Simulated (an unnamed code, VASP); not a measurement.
# Cross-check of WS2 between VASP and the unnamed code

Wanted: the spread between two codes on one cell, functional and k mesh. The cell is taken from a series of runs on this material, whose earlier steps may have relaxed, scaled, displaced or heated it; both programs get it as it stands.

Program: the unnamed code. Level of theory: plane waves, with VASP 6.6.1 beside it; PBEsol. Results are calculated unless marked as measured.

**1. The structure**

Symmetry: P-6m2, No. 187, hexagonal system. Conventional cell: a = 3.146 Å, b = 3.146 Å, c = 16.953 Å, α = 90.00°, β = 90.00°, γ = 120.00°. Nearest to W lie 6 S at 2.40 Å. Nearest to S lie 3 W at 2.40 Å. Farther neighbours and most contacts between anions are not listed.

**2. The unnamed code: relaxation of cell and atoms, PBEsol**

The unnamed code runs on its default PAW (the set named soft_2) files.

The relaxed volume is the usual yardstick between codes: in a stiff, nearly cubic crystal its relative difference is about their pressure difference at one cell divided by the bulk modulus.

Input file input.yaml:

```yaml
crystal:
  lattice:
    - [3.1457479627, 0.0, 0.0]
    - [-1.5728739814, 2.7242976496, 0.0]
    - [0.0, 0.0, 16.9534215378]
  atoms:
    - { symbol: W, position: [0.3333333333, 0.6666666667, 0.0] }
    - { symbol: S, position: [0.6666666667, 0.3333333333, 0.9075740218] }
    - { symbol: S, position: [0.6666666667, 0.3333333333, 0.0924259782] }
kpoints:
  mp_grid: { grid: [9, 9, 2] }
hamiltonian:
  xc: pbesol
scf:
  occupations: { method: fixed }
output:
  forces: true
  stress: true
  eigenvalues: true
relax:
  adjacent_minimum: "off"
  f_tol: 0.001
  max_steps: 60
  cell: { stress_tol: 0.01 }
```

Launch:

```console
$ dft run input.yaml --threads 4 --pin off --max-ram 16384MiB --backend cpu --events-out ev --progress --plain --runs-dir out
```

Numbers of over 12 decimals in the logs are rounded to 6 here.

The log of the run:

```text
Engine: dft, aarch64-unknown-linux-gnu
Pseudopotentials: kind: paw
Pseudopotential: W, paw, valence charge 14, recommended cutoff 420 eV (normal), W.paw
Pseudopotential: S, paw, valence charge 6, recommended cutoff 420 eV (normal), S.paw
Functional definition: PBEsol
  exchange = pbesol_x
  correlation = pbesol_c
Crystal: 3 atoms, lattice volume = 145.290 Å³
Basis set: ecut = 420 eV, 2841 PW (Γ), exchange–correlation on 48×48×240 points (8 copies of the dense FFT grid, shifted against one another)
Bands: 17, of which v1, the nominal top of the filled ones, is band 13 counted from 1 (12 counted from 0)
Symmetry: 12 space group operations
Space group: P-6m2 (ITA 187), of the structure as read, at distance tolerance 5.3e-5 Å
k-points: 24 of 162 (time reversal used)
Non-local potential: W, projectors of the file, l = 0: 3, l = 1: 2, l = 2: 2, l = 3: 1
Non-local potential: S, projectors of the file, l = 0: 2, l = 1: 2, l = 2: 2
PAW form: soft (Blöchl's): semilocal exchange-correlation on the pseudo side does not see the compensation charge
PAW frozen core: W, regenerated for the run's functional, and the local potential with it (the file was generated under x = pbe(κ = 0.804, μ = 0.219515), c = pbe(β = 0.066725))
PAW frozen core: S, regenerated for the run's functional, and the local potential with it (the file was generated under x = pbe(κ = 0.804, μ = 0.219515), c = pbe(β = 0.066725))
PAW one-centre angular grid: W, 590 points (default); XC on 64 Gauss nodes
PAW one-centre angular grid: S, 110 points (default); XC on 64 Gauss nodes
Initial density: superposition of atomic densities (neutral atoms: chi_scale 0, normalization atom), corrected by the library's trained network
Initial wavefunctions: pseudopotential atomic-orbital guess
Functional: x = pbesol(κ = 0.804, μ = 0.123457), c = pbesol(β = 0.046)
SCF iter   1: F=—  HF=-12029.064550 eV  |F-HF|=—  |Δ(HF+E_count)|=         —  Δρ=5.82e-3  dr2=1.19e-1  ethr=1.77e-3  ⟨swp⟩=6.2  Hψ=2236  notcnv=0  defer=32
preconditioner: auto → none  [insulator: Δε(μ)=1.917 eV  Ē_g=8.787 eV  n_scr=10 (ndim 8)  ℏωp=13.1 eV  f_vac=0.609  ε∞_Penn≈3.2]
SCF iter   2: F=—  HF=-12029.117569 eV  |F-HF|=—  |Δ(HF+E_count)|=   5.30e-2  Δρ=8.61e-3  dr2=4.12e-1  ethr=4.56e-4  ⟨swp⟩=3.7  Hψ=1051  notcnv=0  defer=48  recentre
SCF iter   3: F=—  HF=-12029.051091 eV  |F-HF|=—  |Δ(HF+E_count)|=   6.65e-2  Δρ=2.03e-3  dr2=3.97e-3  ethr=4.56e-4  ⟨swp⟩=3.0  Hψ=677  notcnv=0  defer=48
SCF iter   4: F=—  HF=-12029.054341 eV  |F-HF|=—  |Δ(HF+E_count)|=   3.25e-3  Δρ=4.39e-4  dr2=1.25e-4  ethr=1.53e-5  ⟨swp⟩=2.7  Hψ=864  notcnv=0  defer=48
SCF iter   5: F=—  HF=-12029.054500 eV  |F-HF|=—  |Δ(HF+E_count)|=   1.59e-4  Δρ=1.38e-4  dr2=1.26e-5  ethr=4.81e-7  ⟨swp⟩=2.7  Hψ=785  notcnv=0  defer=47
SCF iter   6: F=—  HF=-12029.054480 eV  |F-HF|=—  |Δ(HF+E_count)|=   1.98e-5  Δρ=3.07e-5  dr2=2.18e-6  ethr=4.84e-8  ⟨swp⟩=2.5  Hψ=748  notcnv=0  defer=44
SCF iter   7: F=-12029.054480 eV  HF=-12029.054480 eV  |F-HF|=2.20e-8  |Δ(HF+E_count)|=   5.27e-7  Δρ=6.48e-6  dr2=6.64e-8  ethr=3.85e-10  ⟨swp⟩=9.2  Hψ=3094  notcnv=0
SCF 1 converged in 7 iterations: F = -12029.054480 eV  dr2 = 6.64e-8
  greatest PAW one-centre occupation: 1.000 electrons in one spin orbital (limit 2), on the W atom at site 0 (counted from 0), in its partial waves of l = 0
relax step   1: F+E_penalty+E_count = -12029.05447971 eV  Δ(F+E_penalty+E_count) = +0.000e0 eV  max|allowed force component| = 1.929e-3 eV/Å  Δτ_max = 0.0000 Å  P = -0.006 GPa  Ω = 145.290 Å³  (7 SCF iters, dr2 threshold 1.00e-7 eV, accepted)
[...]
relax step   2: F+E_penalty+E_count = -12029.05448055 eV  Δ(F+E_penalty+E_count) = -8.369e-7 eV  max|allowed force component| = 5.776e-4 eV/Å  Δτ_max = 0.0001 Å  P = +0.001 GPa  Ω = 145.281 Å³  energy of the carried Pulay correction = +5.463e-7 eV  (5 SCF iters, dr2 threshold 2.33e-10 eV, accepted)
[...]
relax step   3: F+E_penalty+E_count = -12029.05448055 eV  Δ(F+E_penalty+E_count) = -3.274e-11 eV  max|allowed force component| = 5.792e-4 eV/Å  Δτ_max = 0.0000 Å  P = +0.001 GPa  Ω = 145.281 Å³  stress off target by 1.99e-3 GPa  SCF on the basis re-selected at this cell (its energy is not comparable with the rows above)  (7 SCF iters)
basis re-selected at this cell: Δ(F+E_penalty+E_count) = -3.274e-11 eV, ΔP = +0.000 GPa vs the last step (what re-selecting the basis moved, of the pressure what is left beyond the Pulay correction that the steps carried, after the strain that the cell walked since its last selection, with what the two solves' SCF thresholds leave and, on support functions, any second-order correction that the steps lacked; it is no  [...]
SCF converged after 7 iterations
Free energy (F): -12029.054481 eV
Harris-Foulkes:  -12029.054481 eV  (|F-HF|=5.46e-12)
Internal energy: -12029.054481 eV  (E = F + TS)
E sigma→0 (E₀):  -12029.054481 eV
Fermi energy:    0.385935 eV
--- Per-component energies (eV) ---
  E_band       = -463.967309
  E_kinetic    = 666.964765
  E_local      = -12644.554812  (includes V_loc(G=0)·N_el)
  E_nonlocal   = 60.299871
  E_hartree    = 6002.808419
  E_xc         = -458.644184
  E_vxc        = -414.871074  (∫ρ·V_xc dr)
  E_paw        = -9604.534903  (= ΣΔE_a)
  E_vpaw       = -137.422851  (= ΣTr[D̂ρ^β])
  E_aug_tail   = -0.000065  (compensation charges beyond the density's cutoff)
  E_ewald      = 3948.260738
  E_core_change = 0.345691  (= ΣΔE_core)
  E_smearing   = -0.000000  (= −TS)
  E_closure    = 0.000000  (closes the sum)
  Σ components = -12029.054481   (vs F -12029.054481, Δ=0.00e0)
--- Forces (eV/Å), atoms counted from 1 ---
  atom   1  W      0.00000000     0.00000000     0.00000000
  atom   2  S      0.00000000    -0.00000000    -0.00057920
  atom   3  S      0.00000000    -0.00000000     0.00057920
  max |Σ_I F_I| component: 1.16e-17 eV/Å
--- Stress (GPa, compression-positive) ---
        0.001213       0.000000       0.000000
        0.000000       0.001213       0.000000
        0.000000       0.000000       0.001987
  P = ⅓ Tr σ = 0.0015 GPa (0.015 kbar)
--- Band table (eV; the first three rows and the last of 24) ---
  k-point 0: bands = [... 9 lower, -1.7954, -1.1831, -1.1831, 0.2599, 3.3764, 3.3764, 3.5540, 3.5540]
  k-point 1: bands = [... 9 lower, -1.7954, -1.1831, -1.1831, 0.2599, 3.3764, 3.3764, 3.5540, 3.5540]
  k-point 2: bands = [... 9 lower, -2.2596, -1.5024, -0.9589, 0.1599, 3.0679, 3.2296, 3.3691, 3.7529]
  k-point 23: bands = [... 9 lower, -3.5117, -2.9219, -2.0130, 0.3859, 2.3223, 3.6896, 4.5508, 6.1527]
--- Relaxed structure (2 steps of the walk, 2 accepted, 1 SCFs on fresh bases) ---
  F+E_penalty+E_count = -12029.05448055 eV   max|allowed force component| = 5.792e-4 eV/Å   (the final SCF, on the basis selected at the relaxed cell)
  cell:  # Å, volume = 145.2808 Å³
    - [3.145648, 2.8866615732466423e-11, 0.0]
    - [-1.572824, 2.724211, 0.0]
    - [0.0, 0.0, 16.953420]
  atoms:
    - { symbol: W, position: [0.333333, 0.666667, 0.0] }
    - { symbol: S, position: [0.666667, 0.333333, 0.907579] }
    - { symbol: S, position: [0.666667, 0.333333, 0.092421] }
```

The job ended after 5.8 s (4 threads of Arm Neoverse V1, shared host; peak memory 0.42 GiB).

In the SCF lines HF is the Harris–Foulkes energy and dr2 the Hartree energy of the density residual, in eV; the loop may stop once dr2 is under the threshold and the program's other checks hold. Hψ counts applications of the Hamiltonian.

**3. VASP: relaxation of cell and atoms, PBEsol**

The same cell, functional and mesh now go to VASP, with its own data sets.

Lines of VASP's logs that name or quote its potential files are left out.

Input file INCAR:

```
SYSTEM = WS2
PREC = Accurate
ENCUT = 600
EDIFF = 1E-07
NELM = 120
ISMEAR = 0
SIGMA = 0.01
LREAL = .FALSE.
ALGO = Normal
GGA = PS
NBANDS = 15
LASPH = .TRUE.
LORBIT = 11
LWAVE = .FALSE.
LCHARG = .FALSE.
ISIF = 3
IBRION = 2
NSW = 80
EDIFFG = -0.005
GGA_COMPAT = .FALSE.
NELMIN = 4
EFERMI = MIDGAP
KPAR = 2
```

Input file POSCAR:

```
WS2
1.0
    3.1457480000      0.0000000000      0.0000000000
   -1.5728740000      2.7242980000      0.0000000000
    0.0000000000      0.0000000000     16.9534220000
W S
1 2
Direct
    0.3333332110      0.6666664220      0.0000000000
    0.6666665443      0.3333330887      0.9075739989
    0.6666665443      0.3333330887      0.0924260011
```

Input file KPOINTS:

```
Automatic mesh
0
Gamma
9 9 2
0 0 0
```

The projector-augmented-wave data sets are W and S (PBE family, release 64).

Launch:

```console
$ mpirun -np 2 vasp_std
```

The log of the run:

```text
[banner, memory and clock lines left out]
running    2 mpi-ranks, on    1 nodes
 distrk:  each k-point on    1 cores,    2 groups
 distr:  one band on    1 cores,    1 groups

 POSCAR found type information on POSCAR W S
 POSCAR found :  2 types and       3 ions
|                                                                             |
|               ----> ADVICE to this user running VASP <----                  |
|                                                                             |
|     You enforced a specific xc type in the INCAR file but a different       |
|     [... a line on the potential file left out ...]
|     I HOPE YOU KNOW WHAT YOU ARE DOING!                                     |
|                                                                             |

 LDA part: xc-table for (Slater+PW92), standard interpolation
 POSCAR, INCAR and KPOINTS ok, starting setup
 FFT: planning ... GRIDC
 FFT: planning ... GRID_SOFT
 FFT: planning ... GRID
 WAVECAR not read
 entering main loop
       N       E                     dE             d eps       ncg     rms          rms(c)
DAV:   1     0.119448537745E+03    0.11945E+03   -0.70252E+03   720   0.103E+03
DAV:   2    -0.142016699258E+02   -0.13365E+03   -0.12550E+03  1143   0.198E+02
DAV:   3    -0.264202034440E+02   -0.12219E+02   -0.12100E+02   993   0.653E+01
DAV:   4    -0.266515386528E+02   -0.23134E+00   -0.23093E+00   982   0.107E+01
DAV:   5    -0.266579621132E+02   -0.64235E-02   -0.64226E-02  1001   0.169E+00    0.291E+01
DAV:   6    -0.255336129441E+02    0.11243E+01   -0.29096E+00  1087   0.124E+01    0.127E+01
DAV:   7    -0.253814825488E+02    0.15213E+00   -0.10107E+00   930   0.795E+00    0.597E+00
DAV:   8    -0.253132929230E+02    0.68190E-01   -0.14867E-01   937   0.338E+00    0.941E-01
DAV:   9    -0.253116951558E+02    0.15978E-02   -0.26514E-02  1007   0.113E+00    0.473E-01
DAV:  10    -0.253100207498E+02    0.16744E-02   -0.75527E-03   958   0.611E-01    0.200E-01
DAV:  11    -0.253099830703E+02    0.37679E-04   -0.60515E-04   972   0.200E-01    0.687E-02
DAV:  12    -0.253097669345E+02    0.21614E-03   -0.30414E-04   930   0.110E-01    0.455E-02
DAV:  13    -0.253097202586E+02    0.46676E-04   -0.59792E-05   944   0.453E-02    0.232E-02
DAV:  14    -0.253097915350E+02   -0.71276E-04   -0.36759E-05   811   0.328E-02    0.332E-02
DAV:  15    -0.253098194472E+02   -0.27912E-04   -0.91726E-06   923   0.179E-02    0.632E-03
DAV:  16    -0.253098917368E+02   -0.72290E-04   -0.12425E-05   937   0.136E-02    0.100E-02
DAV:  17    -0.253099141454E+02   -0.22409E-04   -0.65471E-07  1024   0.503E-03    0.275E-03
DAV:  18    -0.253099672135E+02   -0.53068E-04   -0.40649E-06   818   0.638E-03    0.110E-03
DAV:  19    -0.253099734096E+02   -0.61961E-05   -0.22872E-07   885   0.201E-03    0.122E-03
DAV:  20    -0.253099819705E+02   -0.85610E-05   -0.78408E-07   774   0.237E-03    0.633E-04
DAV:  21    -0.253099825365E+02   -0.56601E-06   -0.22981E-08   780   0.632E-04    0.287E-04
DAV:  22    -0.253099827966E+02   -0.26001E-06   -0.92234E-09   619   0.297E-04    0.105E-04
DAV:  23    -0.253099828433E+02   -0.46737E-07   -0.13511E-09   710   0.131E-04
   1 F= -.25309983E+02 E0= -.25309983E+02  d E =-.253100E+02
[...]
2 F= -.25309590E+02 E0= -.25309590E+02  d E =0.392623E-03
[...]
3 F= -.25310113E+02 E0= -.25310113E+02  d E =-.129959E-03
[...]
4 F= -.25310113E+02 E0= -.25310113E+02  d E =-.129994E-03
 curvature:  -0.16 expect dE=-0.119E-04 dE for cont linesearch -0.297E-10
 trial: gam= 0.09430 g(F)=  0.271E-04 g(S)=  0.456E-04 ort = 0.373E-06 (trialstep = 0.866E+00)
 search vector abs. value=  0.796E-04
 bond charge predicted
       N       E                     dE             d eps       ncg     rms          rms(c)
DAV:   1    -0.253102050832E+02   -0.92230E-04   -0.30133E-03   818   0.345E-01    0.420E-02
DAV:   2    -0.253101527711E+02    0.52312E-04   -0.15672E-04   860   0.101E-01    0.282E-02
DAV:   3    -0.253101442419E+02    0.85292E-05   -0.31645E-05   888   0.421E-02    0.117E-02
DAV:   4    -0.253101379157E+02    0.63263E-05   -0.95539E-06   958   0.177E-02    0.789E-03
DAV:   5    -0.253101366866E+02    0.12291E-05   -0.10753E-06   986   0.725E-03    0.492E-03
DAV:   6    -0.253101356534E+02    0.10332E-05   -0.81859E-07   937   0.547E-03    0.159E-03
DAV:   7    -0.253101356883E+02   -0.34906E-07   -0.18690E-07   895   0.229E-03
   5 F= -.25310136E+02 E0= -.25310136E+02  d E =-.228513E-04
 trial-energy change:   -0.000023  1 .order   -0.000026   -0.000063    0.000012
 step:   0.7008(harm=  0.7312)  dis= 0.00050  next Energy=   -25.310137 (dE=-0.240E-04)
 reached required accuracy - stopping structural energy minimisation
```

Parts of OUTCAR (step 3):

```text
ion  position               nearest neighbor table
   1  0.333  0.667  0.000-   2 2.40   3 2.40   2 2.40   3 2.40   2 2.40   3 2.40
   2  0.667  0.333  0.908-   1 2.40   1 2.40   1 2.40
   3  0.667  0.333  0.092-   1 2.40   1 2.40   1 2.40

  LATTYP: Found a hexagonal cell.
 ALAT       =     3.1457480000
 C/A-ratio  =     5.3893134479

 Subroutine GETGRP returns: Found 12 space group operations
 (whereof 12 operations were pure point group operations)

The static configuration has the point symmetry D_3h.

 Found     24 irreducible k-points:

   k-points           NKPTS =     24   k-points in BZ     NKDIM =     24   number of bands    NBANDS=     15

   dimension x,y,z NGX =    28 NGY =   28 NGZ =  140
   dimension x,y,z NGXF=    56 NGYF=   56 NGZF=  280

   ENCUT  =  600.0 eV  44.10 Ry    6.64 a.u.   6.28  6.28 33.86*2*pi/ulx,y,z

   NELECT =      18.0000    total number of electrons

 k-points in reciprocal lattice and weights: Automatic mesh
   0.00000000  0.00000000  0.00000000       0.006
   0.11111111 -0.00000000  0.00000000       0.037
   0.22222222 -0.00000000  0.00000000       0.037
   0.33333333 -0.00000000  0.00000000       0.037
   0.44444444 -0.00000000  0.00000000       0.037
   0.11111111  0.11111111  0.00000000       0.037
   0.22222222  0.11111111  0.00000000       0.074
   0.33333333  0.11111111  0.00000000       0.074
   0.44444444  0.11111111  0.00000000       0.037
[...]
0.33333333  0.22222222  0.50000000       0.074
   0.33333333  0.33333333  0.50000000       0.012

 average (electrostatic) potential at core
       1 -46.8072       2 -92.9623       3 -92.9623

 E-fermi :  -0.5644

 k-point     1 :       0.0000    0.0000    0.0000
  band No.  band energies     occupation
    ...
      5      -4.3898      2.00000
      6      -3.7346      2.00000
      7      -3.0955      2.00000
      8      -3.0955      2.00000
      9      -1.6963      2.00000
     10       1.4685      0.00000
     11       1.4685      0.00000
     12       1.6371      0.00000
     13       1.6371      0.00000
     14       3.5585      0.00000
    ...

 k-point     2 :       0.1111   -0.0000    0.0000
  band No.  band energies     occupation
    ...
      5      -4.3276      2.00000
      6      -4.1795      2.00000
      7      -3.4168      2.00000
      8      -2.8870      2.00000
      9      -1.7942      2.00000
     10       1.1466      0.00000
     11       1.3186      0.00000
     12       1.4511      0.00000
     13       1.8419      0.00000
     14       3.9411      0.00000
    ...

 k-point     3 :       0.2222   -0.0000    0.0000
  band No.  band energies     occupation
    ...
      5      -5.2574      2.00000
      6      -4.0582      2.00000
      7      -3.6419      2.00000
      8      -3.1097      2.00000
      9      -2.3023      2.00000
     10       0.7504      0.00000
     11       1.1465      0.00000
     12       1.5665      0.00000
     13       2.5497      0.00000
     14       4.6499      0.00000
    ...

  Total        0.0045158      0.0045158     -0.0096314      0.0000000     -0.0000000     -0.0000000
  in kB        0.0499118      0.0499119     -0.1064518      0.0000000     -0.0000000     -0.0000000
  external PRESSURE =      -0.0022094 kB  Pullay stress =       0.0000000 kB

  energy-cutoff  :      600.00
  volume of cell :      144.96
      direct lattice vectors                 reciprocal lattice vectors
     3.141969041 -0.000000000 -0.000000000     0.318271755  0.183754262  0.000000000
    -1.570984520  2.721025324  0.000000000     0.000000000  0.367508524 -0.000000000
    -0.000000000  0.000000000 16.955516609     0.000000000 -0.000000000  0.058977855

 POSITION                                       TOTAL-FORCE (eV/Angst)
 -----------------------------------------------------------------------------------
      0.00000      1.81402      0.00000        -0.000000     -0.000000      0.000000
      1.57098      0.90701     15.38812         0.000000     -0.000000      0.001885
      1.57098      0.90701      1.56740        -0.000000      0.000000     -0.001885
 -----------------------------------------------------------------------------------
    total drift:                                0.000000      0.000703      0.000000

  FREE ENERGIE OF THE ION-ELECTRON SYSTEM (eV)
  ---------------------------------------------------
  free  energy   TOTEN  =       -25.3101356883 eV

  energy  without entropy=      -25.3101356883  energy(sigma->0) =      -25.31013569

 reached required accuracy - stopping structural energy minimisation

 total charge
# of ion       s       p       d       tot
------------------------------------------
    1        0.570   0.733   4.316   5.619
    2        1.353   2.350   0.000   3.703
    3        1.353   2.350   0.000   3.703
--------------------------------------------------
tot          3.275   5.433   4.316  13.024

[... 3 further parts left out ...]
```

CONTCAR:

```
WS2
   1.00000000000000
     3.1419690408856309   -0.0000000000000000   -0.0000000000000000
    -1.5709845204428154    2.7210253242611970    0.0000000000000000
    -0.0000000000000000    0.0000000000000000   16.9555166085869509
  W               S
     1     2
Direct
     0.3333332110000029    0.6666664219999987    0.0000000000000000
     0.6666665442999999    0.3333330887000017    0.9075580666598960
     0.6666665442999999    0.3333330887000017    0.0924419333401040
```

This run has no spin polarisation, so a moment on W, if there is one, isn't seen. The data set W keeps the semicore shell frozen, which is cheaper and a little less accurate.

**4. Side by side**

Known differences besides the potentials themselves: fixed occupations in the unnamed code, narrow Gaussian smearing in VASP; the data sets hold 26 valence electrons in the unnamed code (on its default PAW (the set named soft_2) files) and 18 in VASP; the cutoff is 420 eV in the unnamed code and 600 eV in VASP; the unnamed code makes its cores anew for this functional, VASP keeps those of its PBE data sets; the unnamed code adds a Pulay correction to the stress that steers its cell, VASP none. Total energies have different zeros and are not compared.

The two programs side by side:

```csv
quantity,unnamed code,VASP,difference
volume (Å³),145.28,144.96,+0.22 %
"edge a after relaxation, in the typed setting (Å)",3.146,3.142,+0.11 %
"edge c after relaxation, in the typed setting (Å)",16.953,16.956,-0.01 %
```

**5. Outcome**

| Item | Value |
| --- | --- |
| difference in volume (relaxation of cell and atoms, PBEsol) | 0.22 % |

In words: The difference in volume is 0.22 % (relaxation of cell and atoms, PBEsol), within the 1.2 % picked in this series as the mark of a large difference, as far as the stopping tolerances let one tell. The data sets hold unlike numbers of valence electrons (26 in the unnamed code and 18 in VASP), so part of the differences may come from the potentials. 2 further pairs of this series are not shown here. Such differences can come from data sets, numerical settings and the points named under the comparisons, not from the functional's error against experiment.

[Lines on the potential files, build, host, timing and source positions are cut from VASP's logs without a mark.]

[Logs are printed without paths, hosts, clocks, repeated set-up lines and the standing remarks that a program may print on its own settings, such as how far it seeks lower states.]

[Hosts, paths, dates, database ids (printed as entryN), source tags and the programs' standing remarks are cut or masked in the printed files.]

[VASP runs that did not converge can be left out without a line of their own.]
